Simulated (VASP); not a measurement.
# SrMg3 (Pm-3m) in VASP: further runs

SrMg3 is run at these levels: r2SCAN; tasks: single point.

Everything below comes from runs of VASP 6.6.1. Logs are shortened: lines on timing, memory, paths and dates and some standing lists are left out, and cuts for length are marked.

## 1. The cell of the first run

Symmetry: Pm-3m, No. 221, cubic system. The conventional cell has a = 4.736 Å, b = 4.736 Å, c = 4.736 Å, α = 90.00°, β = 90.00°, γ = 90.00°. Within 4.4 Å of Sr (site symmetry m-3m) lie 12 Mg at 3.35 Å. Within 4.4 Å of Mg (site symmetry 4/mmm) lie 4 Sr at 3.35 Å and 8 Mg at 3.35 Å.

## 2. Single point, r2SCAN

Contents of POSCAR:

```
SrMg3
1.0
    4.7363434441      0.0000000000      0.0000000000
    0.0000000000      4.7363434441      0.0000000000
    0.0000000000      0.0000000000      4.7363434441
Sr Mg
1 3
Direct
    0.0000000000      0.0000000000      0.0000000000
    0.5000000000      0.5000000000      0.0000000000
    0.5000000000      0.0000000000      0.5000000000
    0.0000000000      0.5000000000      0.5000000000
```

Contents of INCAR.step1:

```
SYSTEM = SrMg3
PREC     = Accurate       ! precision mode
ENCUT    = 520            ! plane-wave cutoff, eV
ISMEAR   = 1              ! smearing method
SIGMA    = 0.1            ! smearing width, eV
LREAL    = .False.        ! projectors in reciprocal space
LASPH    = .True.         ! aspherical terms in the spheres
NELM     = 60             ! most SCF steps
NBANDS   = 16             ! bands
GGA      = PE             ! functional
ALGO     = Normal         ! electronic algorithm
EDIFF    = 1E-4           ! SCF threshold, eV
LWAVE    = .True.         ! write WAVECAR
LCHARG   = .False.        ! write CHGCAR
```

Contents of INCAR.step2:

```
SYSTEM = SrMg3
PREC     = Accurate       ! precision mode
ENCUT    = 520            ! plane-wave cutoff, eV
EDIFF    = 1E-6           ! SCF threshold, eV
ISMEAR   = 1              ! smearing method
SIGMA    = 0.1            ! smearing width, eV
LREAL    = .False.        ! projectors in reciprocal space
LASPH    = .True.         ! aspherical terms in the spheres
NELM     = 60             ! most SCF steps
ALGO     = Normal         ! electronic algorithm
ISIF     = 2              ! what is computed and relaxed
LWAVE    = .False.        ! write WAVECAR
LCHARG   = .False.        ! write CHGCAR
METAGGA  = R2SCAN         ! meta-GGA
LMIXTAU  = .True.       
NBANDS   = 16             ! bands
ISTART   = 1
```

Contents of KPOINTS:

```
Automatic mesh
0
Gamma
  5 5 5
  0 0 0
```

Potentials or basis: VASP PAW PBE potentials, release 64 (Sr_sv, Mg).

Command:

```sh
$ cat potpaw_PBE.64/Sr_sv/POTCAR potpaw_PBE.64/Mg/POTCAR > POTCAR
$ cp INCAR.step1 INCAR
$ mpirun -np 1 vasp_std > vasp.out
$ cp INCAR.step2 INCAR
$ mpirun -np 1 vasp_std > vasp.out
```

OUTCAR:

```text
SYSTEM = SrMg3
   PREC = Accurate
   ENCUT = 520
   EDIFF = 1E-6
   ISMEAR = 1
   LREAL = .False.
   LASPH = .True.
   NELM = 60
   ISIF = 2
   METAGGA = R2SCAN
   ISTART = 1

 ion  position               nearest neighbor table
   1  0.000  0.000  0.000-   2 3.35   3 3.35   4 3.35   3 3.35   4 3.35   2 3.35   4 3.35   4 3.35
                             2 3.35   3 3.35   3 3.35   2 3.35
   2  0.500  0.500  0.000-   1 3.35   3 3.35   4 3.35   3 3.35   4 3.35   1 3.35   3 3.35   3 3.35
                             1 3.35   4 3.35   4 3.35   1 3.35
   3  0.500  0.000  0.500-   1 3.35   2 3.35   4 3.35   1 3.35   2 3.35   2 3.35   4 3.35   2 3.35
                             1 3.35   4 3.35   1 3.35   4 3.35
   4  0.000  0.500  0.500-   1 3.35   2 3.35   3 3.35   1 3.35   2 3.35   1 3.35   3 3.35   1 3.35
                             2 3.35   3 3.35   2 3.35   3 3.35

  LATTYP: Found a simple cubic cell.
 ALAT       =     4.7363434441

  Lattice vectors:

 A1 = (   4.7363434441,   0.0000000000,   0.0000000000)
 A2 = (   0.0000000000,   4.7363434441,   0.0000000000)
 A3 = (   0.0000000000,   0.0000000000,   4.7363434441)

Analysis of symmetry for initial positions (statically):
=====================================================================
 Subroutine PRICEL returns:
 Original cell was already a primitive cell.

 Routine SETGRP: Setting up the symmetry group for a
 simple cubic supercell.

 Subroutine GETGRP returns: Found 48 space group operations
 (whereof 48 operations were pure point group operations)
 out of a pool of 48 trial point group operations.

The static configuration has the point symmetry O_h .

Analysis of symmetry for dynamics (positions and initial velocities):
=====================================================================
 Subroutine PRICEL returns:
 Original cell was already a primitive cell.

 Routine SETGRP: Setting up the symmetry group for a
 simple cubic supercell.

 Subroutine GETGRP returns: Found 48 space group operations
 (whereof 48 operations were pure point group operations)
 out of a pool of 48 trial point group operations.

The dynamic configuration has the point symmetry O_h .

 Subroutine INISYM returns: Found 48 space group operations
 (whereof 48 operations are pure point group operations),
 and found     1 'primitive' translations

----------------------------------------------------------------------------------------

                                     Primitive cell

  volume of cell :     106.2502

  direct lattice vectors                    reciprocal lattice vectors
     4.736343444  0.000000000  0.000000000     0.211133338  0.000000000  0.000000000
     0.000000000  4.736343444  0.000000000     0.000000000  0.211133338  0.000000000
     0.000000000  0.000000000  4.736343444     0.000000000  0.000000000  0.211133338

  length of vectors
     4.736343444  4.736343444  4.736343444     0.211133338  0.211133338  0.211133338

  position of ions in fractional coordinates (direct lattice)
     0.000000000  0.000000000  0.000000000
     0.500000000  0.500000000  0.000000000
     0.500000000  0.000000000  0.500000000
     0.000000000  0.500000000  0.500000000

  ion indices of the primitive-cell ions
   primitive index   ion index
                 1           1
                 2           2
                 3           3
                 4           4

----------------------------------------------------------------------------------------

 KPOINTS: Automatic mesh

Automatic generation of k-mesh.
 Grid dimensions read from file:
 generate k-points for:    5    5    5

 Generating k-lattice:

  Cartesian coordinates                     Fractional coordinates (reciprocal lattice)
     0.042226668  0.000000000  0.000000000     0.200000000  0.000000000  0.000000000
     0.000000000  0.042226668  0.000000000     0.000000000  0.200000000  0.000000000
     0.000000000  0.000000000  0.042226668     0.000000000  0.000000000  0.200000000

  Length of vectors
     0.042226668  0.042226668  0.042226668

  Shift w.r.t. Gamma in fractional coordinates (k-lattice)
     0.000000000  0.000000000  0.000000000

 Subroutine IBZKPT returns following result:
 ===========================================

 Found     10 irreducible k-points:

 Following reciprocal coordinates:
            Coordinates               Weight
  0.000000  0.000000  0.000000      1.000000
  0.200000  0.000000  0.000000      6.000000
  0.400000  0.000000  0.000000      6.000000
  0.200000  0.200000  0.000000     12.000000
  0.400000  0.200000  0.000000     24.000000
  0.400000  0.400000  0.000000     12.000000
  0.200000  0.200000  0.200000      8.000000
  0.400000  0.200000  0.200000     24.000000
  0.400000  0.400000  0.200000     24.000000
  0.400000  0.400000  0.400000      8.000000
   k-points           NKPTS =     10   k-points in BZ     NKDIM =     10   number of bands    NBANDS=     16
   number of dos      NEDOS =    301   number of ions     NIONS =      4
   total plane-waves  NPLWV =  46656
   dimension x,y,z NGX =    36 NGY =   36 NGZ =   36
   dimension x,y,z NGXF=    72 NGYF=   72 NGZF=   72
   ions per type =               1   3
   NGX,Y,Z   is equivalent  to a cutoff of  12.64, 12.64, 12.64 a.u.
   NGXF,Y,Z  is equivalent  to a cutoff of  25.27, 25.27, 25.27 a.u.
 SYSTEM =  SrMg3
   PREC   = accura    normal or accurate (medium, high low for compatibility)
   ISTART =      1    job   : 0-new  1-cont  2-samecut
   ICHARG =      0    charge: 1-file 2-atom 10-const
   ISPIN  =      1    spin polarized calculation?
   LNONCOLLINEAR =      F non collinear calculations
   LSORBIT =      F    spin-orbit coupling
   LASPH  =      T    aspherical Exc in radial PAW
   ENCUT  =  520.0 eV  38.22 Ry    6.18 a.u.   8.81  8.81  8.81*2*pi/ulx,y,z
   NELM   =     60;   NELMIN=  2; NELMDL=  0     # of ELM steps
   EDIFF  = 0.1E-05   stopping-criterion for ELM
   LREAL  =      F    real-space projection
   EDIFFG = 0.1E-04   stopping-criterion for IOM
   NSW    =      0    number of steps for IOM
   IBRION =     -1    ionic relax: 0-MD 1-quasi-New 2-CG
   NFREE  =      0    steps in history (QN), initial steepest desc. (CG)
   ISIF   =      2    stress and relaxation
   ISYM   =      2    0-nonsym 1-usesym 2-fastsym
   POTIM  = 0.5000    time-step for ionic-motion
   TEBEG  =    0.0;   TEEND  =   0.0 temperature during run
   PSTRESS=    0.0 pullay stress
   NELECT =      16.0000    total number of electrons
   NUPDOWN=      -1.0000    fix difference up-down
   EMIN   =  10.00;   EMAX   =-10.00  energy-range for DOS
   EFERMI =   0.00;   METHOD = LEGACY
   ISMEAR =     1;   SIGMA  =   0.10  broadening in eV -4-tet -1-fermi 0-gaus
   EFERMI_NEDOS =   21; number of points for ismear=-14 and -15
   IALGO  =     38    algorithm
   IMIX   =      4    mixing-type and parameters
     AMIX     =   0.40;   BMIX     =  1.00
     AMIX_MAG =   1.60;   BMIX_MAG =  1.00
  volume/ion in A,a.u.               =      26.56       179.25
  Fermi-wavevector in a.u.,A,eV,Ry     =   0.870974  1.645901 10.321311  0.758595
  Thomas-Fermi vector in A             =   1.990015
   LORBIT       =      0    0 simple, 1 ext, 2 COOP (PROOUT), +10 PAW based schemes
   METAGGA = R2SCAN    functional components
   LHFCALC =     F    Hartree Fock is set to
   AEXX    =    0.0000 exact exchange contribution
   IVDW    =     0    specifies the selected vdW correction
   LEPSILON=     F    determine dielectric tensor
   LRPA    =     F    only Hartree local field effects (RPA)
 non-spin polarized calculation
 Methfessel and Paxton  Order N= 1 SIGMA  =   0.10
  energy-cutoff  :      520.00
  volume of cell :      106.25
 maximum number of plane-waves:      2897
 NGX is ok and might be reduce to    36
   NGX = 17   NGY = 17   NGZ = 17

 number of electron      16.0000000 magnetization

 Free energy of the ion-electron system (eV)
  ---------------------------------------------------
  ext. energy  EPLUGINS =         0.00000000
  ---------------------------------------------------
  free energy    TOTEN  =       -27.14872934 eV

  energy without entropy =      -27.14142975  energy(sigma->0) =      -27.14629614

 E-fermi :   2.5458     XC(G=0):  -9.0806

 val. band max:        2.5243264204   @ k =   0.4000   0.4000   0.4000
 cond. band min:       2.5626167265   @ k =   0.4000   0.2000   0.0000
 fundamental gap:      0.0382903062
 Fermi energy:         2.5457802856

 k-point     1 :       0.0000    0.0000    0.0000
  band No.  band energies     occupation
      1     -34.1167      2.00000
      2     -15.5937      2.00000
      3     -15.5937      2.00000
      4     -15.5937      2.00000
      5      -3.7235      2.00000
      6       1.9717      2.00000
[... 8 lines left out ...]
     15       8.6247      0.00000
     16       8.6247      0.00000

 k-point     2 :       0.2000    0.0000    0.0000
  band No.  band energies     occupation
      1     -34.1162      2.00000
      2     -15.6154      2.00000
      3     -15.5920      2.00000
      4     -15.5920      2.00000
      5      -3.4017      2.00000
      6       0.7097      2.00000
[... 8 lines left out ...]
     15       7.0848      0.00000
     16       9.4794      0.00000

 k-point     3 :       0.4000    0.0000    0.0000
  band No.  band energies     occupation
      1     -34.1152      2.00000
      2     -15.6501      2.00000
      3     -15.5892      2.00000
      4     -15.5892      2.00000
      5      -2.4866      2.00000
      6      -1.0284      2.00000
[... 8 lines left out ...]
     15       7.2042      0.00000
     16       9.0702      0.00000
[... 96 lines left out ...]
 k-point     9 :       0.4000    0.4000    0.2000
  band No.  band energies     occupation
      1     -34.1133      2.00000
      2     -15.6397      2.00000
      3     -15.6390      2.00000
      4     -15.6040      2.00000
      5      -1.2342      2.00000
      6       0.1752      2.00000
[... 8 lines left out ...]
     15       8.1191      0.00000
     16       8.6056      0.00000

 k-point    10 :       0.4000    0.4000    0.4000
  band No.  band energies     occupation
      1     -34.1124      2.00000
      2     -15.6354      2.00000
      3     -15.6344      2.00000
      4     -15.6344      2.00000
      5      -0.5437      2.00000
      6       0.5917      2.00000
[... 8 lines left out ...]
     15       9.3005      0.00000
     16       9.4213      0.00000

------------------------ aborting loop because EDIFF is reached ----------------------------------------

  FORCE on cell =-STRESS in cart. coord.  units (eV):
  Direction    XX          YY          ZZ          XY          YZ          ZX
  --------------------------------------------------------------------------------------
  -------------------------------------------------------------------------------------
  Total        2.8957349      2.8957349      2.8957349      0.0000000     -0.0000000     -0.0000000
  in kB       43.6656392     43.6656392     43.6656392      0.0000000     -0.0000000     -0.0000000
  external PRESSURE =      43.6656392 kB  Pullay stress =       0.0000000 kB

 VOLUME and BASIS-vectors are now :
 -----------------------------------------------------------------------------
  energy-cutoff  :      520.00
  volume of cell :      106.25
      direct lattice vectors                 reciprocal lattice vectors
     4.736343444  0.000000000  0.000000000     0.211133338  0.000000000  0.000000000
     0.000000000  4.736343444  0.000000000     0.000000000  0.211133338  0.000000000
     0.000000000  0.000000000  4.736343444     0.000000000  0.000000000  0.211133338

 POSITION                                       TOTAL-FORCE (eV/Angst)
 -----------------------------------------------------------------------------------
      0.00000      0.00000      0.00000         0.000000      0.000000      0.000000
      2.36817      2.36817      0.00000         0.000000      0.000000      0.000000
      2.36817      0.00000      2.36817         0.000000      0.000000      0.000000
      0.00000      2.36817      2.36817         0.000000      0.000000      0.000000
 -----------------------------------------------------------------------------------
    total drift:                               -0.000000     -0.000000     -0.000000

  FREE ENERGIE OF THE ION-ELECTRON SYSTEM (eV)
  ---------------------------------------------------
  free  energy   TOTEN  =       -27.1487293407 eV

  energy  without entropy=      -27.1414297529  energy(sigma->0) =      -27.14629614
```

Wall time 2.8 min (1 thread of AMD EPYC 7R13, shared host); peak memory 0.19 GiB.

What came out:

- Free energy: -27.1487 eV
- Pressure: 4.4 GPa
- Band gap on the k mesh: zero (bands 8 and 9 overlap by 0.86 eV)

Levels at points of the mesh, in eV from the Fermi level:
| k point | band 4 | band 5 | band 6 | band 7 | band 8 | band 9 | band 10 | band 11 |
| --- | --- | --- | --- | --- | --- | --- | --- | --- |
| (0.00, 0.00, 0.00) | -18.14 | -6.27 | -0.57 | -0.57 | 0.55 | 0.55 | 0.55 | 2.72 |

Caveat: the cell stands under pressure; the PAW data sets were made with another functional, which shifts forces and pressure a little.

[end of part 1 of 2]
